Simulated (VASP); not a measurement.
# NaSe (Fm-3m) in VASP: further runs

One crystal, NaSe, is run at these levels: LDA, PBEsol+D3(BJ), PBEsol; tasks: single point.

Program: VASP 6.6.1. These are calculated values, not measurements. Logs are shortened: lines on timing, memory, paths and dates and some standing lists are left out, and cuts for length are marked.

**1. Starting point**

The structure is cubic, space group Fm-3m (No. 225). The conventional cell has a = 5.730 Å, b = 5.730 Å, c = 5.730 Å, α = 90.00°, β = 90.00°, γ = 90.00°. Na (site symmetry m-3m) has 6 Se at 2.87 Å as nearest neighbours. Around Se (site symmetry m-3m) lie 6 Na at 2.87 Å.

The cell comes from a database or a generator and needn't be the stable form of this composition.

**2. Single point, LDA**

Contents of INCAR:

```
SYSTEM = NaSe
PREC = Accurate ; ENCUT = 520
EDIFF = 1E-6 ; ISMEAR = -1
SIGMA = 0.15 ; LREAL = .FALSE.
LASPH = .TRUE. ; NELM = 100
ALGO = Normal ; ISIF = 2
LWAVE = .FALSE. ; LCHARG = .FALSE.
NBANDS = 14
```

Contents of KPOINTS:

```
Automatic mesh
0
G
  7 7 7
  0 0 0
```

Contents of POSCAR:

```
NaSe
1.0
    4.0520734038      0.0000000000      0.0000000000
    2.0260367019      3.5091985057      0.0000000000
    2.0260367019      1.1697328352      3.3085040799
Na Se
1 1
Direct
    0.0000000000      0.0000000000      0.0000000000
    0.5000000000      0.5000000000      0.5000000000
```

Potentials or basis: VASP PAW LDA potentials, release 64 (Na_pv, Se).

Launch:

```console
$ cat potpaw_LDA.64/Na_pv/POTCAR potpaw_LDA.64/Se/POTCAR > POTCAR
$ mpirun -np 1 vasp_std > vasp.out
```

OUTCAR:

```text
SYSTEM = NaSe
   PREC = Accurate
   ENCUT = 520
   EDIFF = 1E-6
   ISMEAR = -1
   LREAL = .FALSE.
   LASPH = .TRUE.
   NELM = 100
   ISIF = 2

 ion  position               nearest neighbor table
   1  0.000  0.000  0.000-
   2  0.500  0.500  0.500-

  LATTYP: Found a face centered cubic cell.
 ALAT       =     5.7304971634

  Lattice vectors:

 A1 = (   4.0520734038,   0.0000000000,   0.0000000000)
 A2 = (   2.0260367019,   3.5091985057,   0.0000000000)
 A3 = (   2.0260367019,   1.1697328352,   3.3085040799)

Analysis of symmetry for initial positions (statically):
=====================================================================
 Subroutine PRICEL returns:
 Original cell was already a primitive cell.

 Routine SETGRP: Setting up the symmetry group for a
 face centered cubic supercell.

 Subroutine GETGRP returns: Found 48 space group operations
 (whereof 48 operations were pure point group operations)
 out of a pool of 48 trial point group operations.

The static configuration has the point symmetry O_h .

Analysis of symmetry for dynamics (positions and initial velocities):
=====================================================================
 Subroutine PRICEL returns:
 Original cell was already a primitive cell.

 Routine SETGRP: Setting up the symmetry group for a
 face centered cubic supercell.

 Subroutine GETGRP returns: Found 48 space group operations
 (whereof 48 operations were pure point group operations)
 out of a pool of 48 trial point group operations.

The dynamic configuration has the point symmetry O_h .

 Subroutine INISYM returns: Found 48 space group operations
 (whereof 48 operations are pure point group operations),
 and found     1 'primitive' translations

----------------------------------------------------------------------------------------

                                     Primitive cell

  volume of cell :      47.0454

  direct lattice vectors                    reciprocal lattice vectors
     4.052073404  0.000000000  0.000000000     0.246787237 -0.142482678 -0.100750468
     2.026036702  3.509198506  0.000000000     0.000000000  0.284965356 -0.100750468
     2.026036702  1.169732835  3.308504080     0.000000000  0.000000000  0.302251403

  length of vectors
     4.052073404  4.052073404  4.052073404     0.302251403  0.302251403  0.302251403

  position of ions in fractional coordinates (direct lattice)
     0.000000000  0.000000000  0.000000000
     0.500000000  0.500000000  0.500000000

  ion indices of the primitive-cell ions
   primitive index   ion index
                 1           1
                 2           2

----------------------------------------------------------------------------------------

 KPOINTS: Automatic mesh

Automatic generation of k-mesh.
 Grid dimensions read from file:
 generate k-points for:    7    7    7

 Generating k-lattice:

  Cartesian coordinates                     Fractional coordinates (reciprocal lattice)
     0.035255320 -0.020354668 -0.014392924     0.142857143  0.000000000  0.000000000
     0.000000000  0.040709337 -0.014392924     0.000000000  0.142857143 -0.000000000
     0.000000000  0.000000000  0.043178772     0.000000000  0.000000000  0.142857143

  Length of vectors
     0.043178772  0.043178772  0.043178772

  Shift w.r.t. Gamma in fractional coordinates (k-lattice)
     0.000000000  0.000000000  0.000000000

 Subroutine IBZKPT returns following result:
 ===========================================

 Found     20 irreducible k-points:

 Following reciprocal coordinates:
            Coordinates               Weight
  0.000000  0.000000  0.000000      1.000000
  0.142857  0.000000 -0.000000      8.000000
  0.285714  0.000000 -0.000000      8.000000
  0.428571  0.000000  0.000000      8.000000
  0.142857  0.142857 -0.000000      6.000000
  0.285714  0.142857 -0.000000     24.000000
[... 12 lines left out ...]
 -0.428571  0.428571  0.142857     24.000000
 -0.285714  0.428571  0.142857     24.000000
   k-points           NKPTS =     20   k-points in BZ     NKDIM =     20   number of bands    NBANDS=     14
   number of dos      NEDOS =    301   number of ions     NIONS =      2
   total plane-waves  NPLWV =  27000
   dimension x,y,z NGX =    30 NGY =   30 NGZ =   30
   dimension x,y,z NGXF=    60 NGYF=   60 NGZF=   60
   ions per type =               1   1
   NGX,Y,Z   is equivalent  to a cutoff of  12.31, 12.31, 12.31 a.u.
   NGXF,Y,Z  is equivalent  to a cutoff of  24.62, 24.62, 24.62 a.u.
 SYSTEM =  NaSe
   PREC   = accura    normal or accurate (medium, high low for compatibility)
   ISTART =      0    job   : 0-new  1-cont  2-samecut
   ICHARG =      2    charge: 1-file 2-atom 10-const
   ISPIN  =      1    spin polarized calculation?
   LNONCOLLINEAR =      F non collinear calculations
   LSORBIT =      F    spin-orbit coupling
   LASPH  =      T    aspherical Exc in radial PAW
   ENCUT  =  520.0 eV  38.22 Ry    6.18 a.u.   7.53  7.53  7.53*2*pi/ulx,y,z
   NELM   =    100;   NELMIN=  2; NELMDL= -5     # of ELM steps
   EDIFF  = 0.1E-05   stopping-criterion for ELM
   LREAL  =      F    real-space projection
   EDIFFG = 0.1E-04   stopping-criterion for IOM
   NSW    =      0    number of steps for IOM
   IBRION =     -1    ionic relax: 0-MD 1-quasi-New 2-CG
   NFREE  =      0    steps in history (QN), initial steepest desc. (CG)
   ISIF   =      2    stress and relaxation
   ISYM   =      2    0-nonsym 1-usesym 2-fastsym
   POTIM  = 0.5000    time-step for ionic-motion
   TEBEG  =    0.0;   TEEND  =   0.0 temperature during run
   PSTRESS=    0.0 pullay stress
   NELECT =      13.0000    total number of electrons
   NUPDOWN=      -1.0000    fix difference up-down
   EMIN   =  10.00;   EMAX   =-10.00  energy-range for DOS
   EFERMI =   0.00;   METHOD = LEGACY
   ISMEAR =    -1;   SIGMA  =   0.15  broadening in eV -4-tet -1-fermi 0-gaus
   EFERMI_NEDOS =   21; number of points for ismear=-14 and -15
   IALGO  =     38    algorithm
   IMIX   =      4    mixing-type and parameters
     AMIX     =   0.40;   BMIX     =  1.00
     AMIX_MAG =   1.60;   BMIX_MAG =  1.00
  volume/ion in A,a.u.               =      23.52       158.74
  Fermi-wavevector in a.u.,A,eV,Ry     =   1.066310  2.015034 15.470067  1.137018
  Thomas-Fermi vector in A             =   2.201890
   LORBIT       =      0    0 simple, 1 ext, 2 COOP (PROOUT), +10 PAW based schemes
   GGA     = CA    functional components
   LHFCALC =     F    Hartree Fock is set to
   AEXX    =    0.0000 exact exchange contribution
   IVDW    =     0    specifies the selected vdW correction
   LEPSILON=     F    determine dielectric tensor
   LRPA    =     F    only Hartree local field effects (RPA)
 non-spin polarized calculation
  energy-cutoff  :      520.00
  volume of cell :       47.05
 maximum number of plane-waves:      1283
 NGX is ok and might be reduce to    30
   NGX = 15   NGY = 15   NGZ = 15

 number of electron      12.9999993 magnetization

 Free energy of the ion-electron system (eV)
  ---------------------------------------------------
  ext. energy  EPLUGINS =         0.00000000
  ---------------------------------------------------
  free energy    TOTEN  =        -6.48906431 eV

  energy without entropy =       -6.30349979  energy(sigma->0) =       -6.39628205

 E-fermi :   0.7303     XC(G=0):  -9.0279

 val. band max:        0.7072199802   @ k =  -0.4286   0.1429   0.0000
 cond. band min:       0.7747664687   @ k =   0.2857   0.1429  -0.0000
 fundamental gap:      0.0675464885
 Fermi energy:         0.7303474818

 k-point     1 :       0.0000    0.0000    0.0000
  band No.  band energies     occupation
      1     -21.3110      2.00000
      2     -21.3110      2.00000
      3     -21.3110      2.00000
      4     -11.0386      2.00000
      5       1.2798      0.05001
      6       1.2798      0.05001
      7       1.2798      0.05001
      8       4.9338      0.00000
      9       9.5207      0.00000
     10       9.5207      0.00000
     11       9.5207      0.00000
     12      12.0348      0.00000
     13      12.0348      0.00000
     14      12.5178      0.00000

 k-point     2 :       0.1429    0.0000   -0.0000
  band No.  band energies     occupation
      1     -21.3164      2.00000
      2     -21.3114      2.00000
      3     -21.3114      2.00000
      4     -10.9290      2.00000
      5       0.3714      1.83259
      6       1.1795      0.09537
      7       1.1795      0.09537
      8       5.7811      0.00000
      9       9.0239      0.00000
     10       9.8054      0.00000
     11       9.8054      0.00000
     12      11.5721      0.00000
     13      11.5721      0.00000
     14      13.7118      0.00000

 k-point     3 :       0.2857    0.0000   -0.0000
  band No.  band energies     occupation
      1     -21.3285      2.00000
      2     -21.3122      2.00000
      3     -21.3122      2.00000
      4     -10.6634      2.00000
      5      -1.0223      1.99998
      6       0.9719      0.33309
      7       0.9719      0.33309
      8       6.3426      0.00000
      9       9.7105      0.00000
     10       9.7506      0.00000
     11       9.7506      0.00000
     12      12.1783      0.00000
     13      12.1783      0.00000
     14      13.2350      0.00000
[... 256 lines left out ...]
 k-point    19 :      -0.4286    0.4286    0.1429
  band No.  band energies     occupation
      1     -21.3297      2.00000
      2     -21.3212      2.00000
      3     -21.3191      2.00000
      4     -10.2791      2.00000
      5      -1.3788      2.00000
      6      -0.2602      1.99729
      7       0.0554      1.97801
      8       7.0808      0.00000
      9       7.4364      0.00000
     10      10.2229      0.00000
     11      11.9521      0.00000
     12      14.0168      0.00000
     13      15.1263      0.00000
     14      16.4554      0.00000

 k-point    20 :      -0.2857    0.4286    0.1429
  band No.  band energies     occupation
      1     -21.3265      2.00000
      2     -21.3263      2.00000
      3     -21.3184      2.00000
      4     -10.2505      2.00000
      5      -1.0301      1.99998
      6      -0.9325      1.99997
      7       0.0892      1.97254
      8       7.4981      0.00000
      9       8.7354      0.00000
     10       9.7154      0.00000
     11      10.5280      0.00000
     12      13.8287      0.00000
     13      14.4689      0.00000
     14      17.0828      0.00000

------------------------ aborting loop because EDIFF is reached ----------------------------------------

  FORCE on cell =-STRESS in cart. coord.  units (eV):
  Direction    XX          YY          ZZ          XY          YZ          ZX
  --------------------------------------------------------------------------------------
  -------------------------------------------------------------------------------------
  Total        0.0035790      0.0035790      0.0035790      0.0000000     -0.0000000      0.0000000
  in kB        0.1218860      0.1218860      0.1218860      0.0000000     -0.0000000      0.0000000
  external PRESSURE =       0.1218860 kB  Pullay stress =       0.0000000 kB

 VOLUME and BASIS-vectors are now :
 -----------------------------------------------------------------------------
  energy-cutoff  :      520.00
  volume of cell :       47.05
      direct lattice vectors                 reciprocal lattice vectors
     4.052073404  0.000000000  0.000000000     0.246787237 -0.142482678 -0.100750468
     2.026036702  3.509198506  0.000000000     0.000000000  0.284965356 -0.100750468
     2.026036702  1.169732835  3.308504080     0.000000000  0.000000000  0.302251403

 POSITION                                       TOTAL-FORCE (eV/Angst)
 -----------------------------------------------------------------------------------
      0.00000      0.00000      0.00000        -0.000000     -0.000000      0.000000
      4.05207      2.33947      1.65425         0.000000      0.000000      0.000000
 -----------------------------------------------------------------------------------
    total drift:                                0.000000     -0.000000     -0.000000

  FREE ENERGIE OF THE ION-ELECTRON SYSTEM (eV)
  ---------------------------------------------------
  free  energy   TOTEN  =        -6.4890643058 eV

  energy  without entropy=       -6.3034997892  energy(sigma->0) =       -6.39628205
```

It took 9.2 s on 1 thread of Intel Xeon Platinum 8559C (Emerald Rapids), shared host; peak memory 0.15 GiB.

Results:

```
Free energy            : -6.4891 eV
Pressure               : 0.0 GPa
Band gap on the k mesh : none (metal or under the smearing width)
```

**3. Single point, PBEsol+D3(BJ)**

This run uses another cell than the first one, of 23.41 Å³/atom, 0.995 times its volume.

Contents of INCAR:

```
PREC = Accurate
ENCUT = 520
EDIFF = 1E-6
ISMEAR = -1
SIGMA = 0.15
LREAL = False
LASPH = True
NELM = 100
ALGO = Normal
ISIF = 2
LWAVE = False
LCHARG = True
GGA = PS
IVDW = 12
LELF = True
LVHAR = True
NBANDS = 14
```

Contents of KPOINTS:

```
regular mesh
0
Gamma
  7 7 7
```

Contents of POSCAR:

```
NaSe
1.0
    4.0456901242      0.0000000000      0.0000000000
    2.0228450621      3.5036704234      0.0000000000
    2.0228450621      1.1678901411      3.3032921539
Na Se
1 1
Direct
    0.0000000000      0.0000000000      0.0000000000
    0.5000000000      0.5000000000      0.5000000000
```

Potentials or basis: VASP PAW PBE potentials, release 64 (Na_pv, Se).

Launch:

```console
$ cat potpaw_PBE.64/Na_pv/POTCAR potpaw_PBE.64/Se/POTCAR > POTCAR
$ mpirun -np 1 vasp_std > vasp.out
```

OUTCAR:

```text
PREC = Accurate
   ENCUT = 520
   EDIFF = 1E-6
   ISMEAR = -1
   LREAL = False
   LASPH = True
   NELM = 100
   ISIF = 2
   GGA = PS
   IVDW = 12
 IVDW          = 12

 ion  position               nearest neighbor table
   1  0.000  0.000  0.000-
   2  0.500  0.500  0.500-

  LATTYP: Found a face centered cubic cell.
 ALAT       =     5.7214698428

  Lattice vectors:

 A1 = (   4.0456901242,   0.0000000000,   0.0000000000)
[... 518 lines left out ...]
     14      17.2924      0.00000

------------------------ aborting loop because EDIFF is reached ----------------------------------------

 Edisp (eV)   -0.54454

 E8    (eV) :    -0.3640

  FORCE on cell =-STRESS in cart. coord.  units (eV):
  Direction    XX          YY          ZZ          XY          YZ          ZX
  --------------------------------------------------------------------------------------
  -------------------------------------------------------------------------------------
  Total       0.02742     0.02742     0.02742     0.00000    -0.00000    -0.00000
  in kB       0.93836     0.93836     0.93836     0.00000    -0.00000    -0.00000
  external pressure =        0.94 kB  Pullay stress =        0.00 kB

 VOLUME and BASIS-vectors are now :
 -----------------------------------------------------------------------------
  energy-cutoff  :      520.00
  volume of cell :       46.82
      direct lattice vectors                 reciprocal lattice vectors
     4.045690124  0.000000000  0.000000000     0.247176617 -0.142707487 -0.100909432
     2.022845062  3.503670423  0.000000000     0.000000000  0.285414973 -0.100909431
     2.022845062  1.167890141  3.303292154     0.000000000  0.000000000  0.302728295

 POSITION                                       TOTAL-FORCE (eV/Angst)
 -----------------------------------------------------------------------------------
      0.00000      0.00000      0.00000        -0.000000      0.000000      0.000000
      4.04569      2.33578      1.65165         0.000000     -0.000000      0.000000
 -----------------------------------------------------------------------------------
    total drift:                                0.000000     -0.000000     -0.000000

  FREE ENERGIE OF THE ION-ELECTRON SYSTEM (eV)
  ---------------------------------------------------
  free  energy   TOTEN  =        -6.6027336760 eV

  energy  without entropy=       -6.4176055458  energy(sigma->0) =       -6.51016961
```

It took 9.3 s on 1 thread of Intel Xeon Platinum 8559C (Emerald Rapids), shared host; peak memory 0.18 GiB.

Results:

* Free energy: -6.6027 eV
* Pressure: 0.1 GPa
* Band gap on the k mesh: none (metal or under the smearing width)
* Dispersion energy per atom: -0.272 eV

Caveat: the PAW data sets were made with another functional, which shifts forces and pressure a little; pairwise dispersion overbinds metals, which lowers pressure and volume.

**4. Single point, PBEsol**

This run uses another cell than the first one, of 25.05 Å³/atom, 1.065 times its volume.

Contents of INCAR:

```
SYSTEM = NaSe
  PREC = Accurate
  ENCUT = 520
  EDIFF = 1E-6
  ISMEAR = -1
  SIGMA = 0.15
  LREAL = .False.
  LASPH = .True.
  NELM = 60
  ALGO = Normal
  ISIF = 2
  LWAVE = .False.
  LCHARG = .False.
  GGA = PS
  NBANDS = 14
```

Contents of KPOINTS:

```
Automatic mesh
0
Gamma
  7 7 7
  0 0 0
```

Contents of POSCAR:

```
NaSe
1.0
    4.1378556915      0.0000000000      0.0000000000
    2.0689278458      3.5834881461      0.0000000000
    2.0689278458      1.1944960487      3.3785450245
Na Se
1 1
Direct
    0.0000000000      0.0000000000      0.0000000000
    0.5000000000      0.5000000000      0.5000000000
```

Launch:

```console
$ cat potpaw_PBE.64/Na_pv/POTCAR potpaw_PBE.64/Se/POTCAR > POTCAR
$ mpirun -np 1 vasp_std > vasp.out
```

Wall time 7 s (1 thread of Intel Xeon Platinum 8559C (Emerald Rapids), shared host); peak memory 0.17 GiB.

It converged, with:

```
Free energy            : -6.0781 eV
Pressure               : 0.1 GPa
Band gap on the k mesh : none (metal or under the smearing width)
```

Levels at points of the mesh, in eV from the Fermi level:
```
           k point  band 5  band 6  band 7  band 8  band 9  band 10
(0.00, 0.00, 0.00)    0.48    0.48    0.48    4.00    8.75     8.75
```

Caveat: the PAW data sets were made with another functional, which shifts forces and pressure a little.

**5. Overview**

```tsv
level	potentials or basis	cell	gap on the mesh (eV)	pressure (GPa)
LDA	VASP PAW LDA potentials, release 64 (Na_pv, Se)	Fm-3m, 23.52 Å³/atom	none	0.0
PBEsol+D3(BJ)	VASP PAW PBE potentials, release 64 (Na_pv, Se)	Fm-3m, 23.41 Å³/atom	none	0.1
PBEsol	VASP PAW PBE potentials, release 64 (Na_pv, Se)	Fm-3m, 25.05 Å³/atom	none	0.1
```

Alike in all rows: task single point; no spin polarisation; k mesh 7 × 7 × 7; cutoff (eV) 520; smearing fermi-dirac 0.15 eV.

Caveats: the PAW data sets were made with another functional, which shifts forces and pressure a little (some runs); pairwise dispersion overbinds metals, which lowers pressure and volume (some runs).

Total energies depend on the potentials used, so only differences within one code and one set of settings carry meaning.
